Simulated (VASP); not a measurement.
# Sr2NCl (R-3m) in VASP: single point with PBE

Aim: the single point of Sr2NCl with PBE.

All numbers are computed with VASP 6.6.1; they aren't measurements. Logs are shortened: lines on timing, memory, paths and dates and some standing lists are left out, and cuts for length are marked.

## (1) The cell of the first run

It takes space group R-3m (No. 166, trigonal). Conventional cell: a = 3.889 Å, b = 3.889 Å, c = 20.898 Å, α = 90.00°, β = 90.00°, γ = 120.00°. Sr (site symmetry 3m) has 3 N at 2.61 Å and 3 Cl at 3.10 Å and 3 Sr at 3.50 Å within 3.5 Å. Within 3.4 Å of N (site symmetry -3m) lie 6 Sr at 2.61 Å. Cl (site symmetry -3m) has 6 Sr at 3.10 Å and 6 Cl at 3.89 Å and 6 N at 4.14 Å within 4.2 Å.

## (2) Single point, PBE

The input, INCAR:

```
SYSTEM = Sr2NCl
ALGO = Fast
EDIFF = 1E-7
ENCUT = 520
GGA = PE
ISIF = 2
ISMEAR = 0
LASPH = .TRUE.
LCHARG = .FALSE.
LREAL = .FALSE.
LWAVE = .FALSE.
NBANDS = 24
NELM = 100
PREC = Accurate
SIGMA = 0.05
```

The input, KPOINTS:

```
k-points
0
G
  9 9 9
  0 0 0
```

The input, POSCAR:

```
Sr2NCl
1.0
    1.9442986176      1.1225413302      6.9659000000
   -1.9442986176      1.1225413302      6.9659000000
    0.0000000000     -2.2450826605      6.9659000000
Sr N Cl
2 1 1
Direct
    0.2308000000      0.2308000000      0.2308000000
    0.7692000000      0.7692000000      0.7692000000
    0.5000000000      0.5000000000      0.5000000000
    0.0000000000      0.0000000000      0.0000000000
```

Potentials or basis: VASP PAW PBE potentials, release 64 (Sr_sv, N, Cl).

Run with:

```sh
$ cat potpaw_PBE.64/Sr_sv/POTCAR potpaw_PBE.64/N/POTCAR potpaw_PBE.64/Cl/POTCAR > POTCAR
$ mpirun -np 1 vasp_std > vasp.out
```

OUTCAR:

```text
SYSTEM = Sr2NCl
   EDIFF = 1E-7
   ENCUT = 520
   GGA = PE
   ISIF = 2
   ISMEAR = 0
   LASPH = .TRUE.
   LREAL = .FALSE.
   NELM = 100
   PREC = Accurate

 ion  position               nearest neighbor table
   1  0.231  0.231  0.231-   3 2.61   3 2.61   3 2.61   4 3.10   4 3.10   4 3.10   2 3.50   2 3.50
                             2 3.50   2 4.84   2 4.84   2 4.84
   2  0.769  0.769  0.769-   3 2.61   3 2.61   3 2.61   4 3.10   4 3.10   4 3.10   1 3.50   1 3.50
                             1 3.50   1 4.84   1 4.84   1 4.84
   3  0.500  0.500  0.500-   1 2.61   2 2.61   1 2.61   1 2.61   2 2.61   2 2.61
   4  0.000  0.000  0.000-   2 3.10   1 3.10   2 3.10   2 3.10   1 3.10   1 3.10

  LATTYP: Found a trigonal (rhomboedric) cell.
 ALAT       =     7.3187539214
 COS(alpha) =     0.8588497537

  Lattice vectors:

 A1 = (   1.9442986176,   1.1225413302,   6.9659000000)
 A2 = (  -1.9442986176,   1.1225413302,   6.9659000000)
 A3 = (   0.0000000000,  -2.2450826605,   6.9659000000)

Analysis of symmetry for initial positions (statically):
=====================================================================
 Subroutine PRICEL returns:
 Original cell was already a primitive cell.

 Routine SETGRP: Setting up the symmetry group for a
 trigonal (rhombohedral) supercell.

 Subroutine GETGRP returns: Found 12 space group operations
 (whereof 12 operations were pure point group operations)
 out of a pool of 12 trial point group operations.

The static configuration has the point symmetry D_3d.

Analysis of symmetry for dynamics (positions and initial velocities):
=====================================================================
 Subroutine PRICEL returns:
 Original cell was already a primitive cell.

 Routine SETGRP: Setting up the symmetry group for a
 trigonal (rhombohedral) supercell.

 Subroutine GETGRP returns: Found 12 space group operations
 (whereof 12 operations were pure point group operations)
 out of a pool of 12 trial point group operations.

The dynamic configuration has the point symmetry D_3d.

 Subroutine INISYM returns: Found 12 space group operations
 (whereof 12 operations are pure point group operations),
 and found     1 'primitive' translations

----------------------------------------------------------------------------------------

                                     Primitive cell

  volume of cell :      91.2208

  direct lattice vectors                    reciprocal lattice vectors
[... 86 lines left out ...]
   LNONCOLLINEAR =      F non collinear calculations
   LSORBIT =      F    spin-orbit coupling
   LASPH  =      T    aspherical Exc in radial PAW
   ENCUT  =  520.0 eV  38.22 Ry    6.18 a.u.  13.61 13.61 13.61*2*pi/ulx,y,z
   NELM   =    100;   NELMIN=  2; NELMDL= -5     # of ELM steps
   EDIFF  = 0.1E-06   stopping-criterion for ELM
   LREAL  =      F    real-space projection
   EDIFFG = 0.1E-05   stopping-criterion for IOM
   NSW    =      0    number of steps for IOM
   IBRION =     -1    ionic relax: 0-MD 1-quasi-New 2-CG
   NFREE  =      0    steps in history (QN), initial steepest desc. (CG)
   ISIF   =      2    stress and relaxation
   ISYM   =      2    0-nonsym 1-usesym 2-fastsym
   POTIM  = 0.5000    time-step for ionic-motion
   TEBEG  =    0.0;   TEEND  =   0.0 temperature during run
   PSTRESS=    0.0 pullay stress
   NELECT =      32.0000    total number of electrons
   NUPDOWN=      -1.0000    fix difference up-down
   EMIN   =  10.00;   EMAX   =-10.00  energy-range for DOS
   EFERMI =   0.00;   METHOD = LEGACY
   ISMEAR =     0;   SIGMA  =   0.05  broadening in eV -4-tet -1-fermi 0-gaus
   EFERMI_NEDOS =   21; number of points for ismear=-14 and -15
   IALGO  =     68    algorithm
   IMIX   =      4    mixing-type and parameters
     AMIX     =   0.40;   BMIX     =  1.00
     AMIX_MAG =   1.60;   BMIX_MAG =  1.00
  volume/ion in A,a.u.               =      22.81       153.90
  Fermi-wavevector in a.u.,A,eV,Ry     =   1.154588  2.181854 18.137553  1.333073
  Thomas-Fermi vector in A             =   2.291223
   LORBIT       =      0    0 simple, 1 ext, 2 COOP (PROOUT), +10 PAW based schemes
   GGA     = PE    functional components
   LHFCALC =     F    Hartree Fock is set to
   AEXX    =    0.0000 exact exchange contribution
   IVDW    =     0    specifies the selected vdW correction
   LEPSILON=     F    determine dielectric tensor
   LRPA    =     F    only Hartree local field effects (RPA)
 non-spin polarized calculation
 RMM-DIIS sequential band-by-band and
 Gauss-broadening in eV      SIGMA  =   0.05
  energy-cutoff  :      520.00
  volume of cell :       91.22
 maximum number of plane-waves:      2479
   NGX = 27   NGY = 27   NGZ = 27

 number of electron      32.0000001 magnetization

 Free energy of the ion-electron system (eV)
  ---------------------------------------------------
  ext. energy  EPLUGINS =         0.00000000
  ---------------------------------------------------
  free energy    TOTEN  =       -19.13140809 eV

  energy without entropy =      -19.13140809  energy(sigma->0) =      -19.13140809

 E-fermi :   3.1511     XC(G=0):  -9.2358

 val. band max:        2.9278173755   @ k =  -0.4444  -0.4444   0.1111
 cond. band min:       4.8179197165   @ k =  -0.4444  -0.4444   0.1111
 fundamental gap:      1.8901023410
 Fermi energy:         3.1511411882

 k-point     1 :       0.0000    0.0000    0.0000
  band No.  band energies     occupation
      1     -31.0102      2.00000
      2     -30.9176      2.00000
      3     -14.1833      2.00000
      4     -12.8890      2.00000
      5     -12.8890      2.00000
      6     -12.8803      2.00000
[... 637 lines left out ...]
     23       9.6134      0.00000
     24       9.7236      0.00000

 [... further k-points ...]
[... 5 lines left out ...]
  --------------------------------------------------------------------------------------
  -------------------------------------------------------------------------------------
  Total        0.7768872      0.7768872      1.2073358      0.0000000     -0.0000000      0.0000000
  in kB       13.6450388     13.6450388     21.2053216      0.0000000     -0.0000000      0.0000000
  external PRESSURE =      16.1651331 kB  Pullay stress =       0.0000000 kB

 VOLUME and BASIS-vectors are now :
 -----------------------------------------------------------------------------
  energy-cutoff  :      520.00
  volume of cell :       91.22
      direct lattice vectors                 reciprocal lattice vectors
     1.944298618  1.122541330  6.965900000     0.257162143  0.148472633  0.047852156
    -1.944298618  1.122541330  6.965900000    -0.257162143  0.148472633  0.047852156
     0.000000000 -2.245082661  6.965900000     0.000000000 -0.296945265  0.047852156

 POSITION                                       TOTAL-FORCE (eV/Angst)
 -----------------------------------------------------------------------------------
      0.00000     -0.00000      4.82319        -0.000000      0.000000     -0.038803
      0.00000     -0.00000     16.07451        -0.000000     -0.000000      0.038803
      0.00000     -0.00000     10.44885        -0.000000      0.000000      0.000000
      0.00000      0.00000      0.00000         0.000000      0.000000      0.000000
 -----------------------------------------------------------------------------------
    total drift:                               -0.000000     -0.000000      0.000000

  FREE ENERGIE OF THE ION-ELECTRON SYSTEM (eV)
  ---------------------------------------------------
  free  energy   TOTEN  =       -19.1314080861 eV

  energy  without entropy=      -19.1314080861  energy(sigma->0) =      -19.13140809
```

stdout:

```text
[... 45 lines left out ...]
```

It took 25 min on 1 thread of Intel Xeon Platinum 8488C (Sapphire Rapids), shared host; peak memory 0.48 GiB.

Results:

| Item | Value |
| --- | --- |
| Free energy | -19.1314 eV |
| Pressure | 1.6 GPa |
| Largest force | 0.039 eV/Å |
| Band gap on the k mesh | 1.89 eV |

Forces on the atoms (eV/Å):
```
Sr   0.000  0.000 -0.039
Sr   0.000  0.000  0.039
N    0.000  0.000  0.000
Cl   0.000  0.000  0.000
```

Stress tensor (GPa, compression positive):
```
1.36 0.00 0.00
0.00 1.36 0.00
0.00 0.00 2.12
```

A k mesh can miss the band edges. Expect the measured gap to be larger: semilocal functionals such as PBE lack the derivative discontinuity.
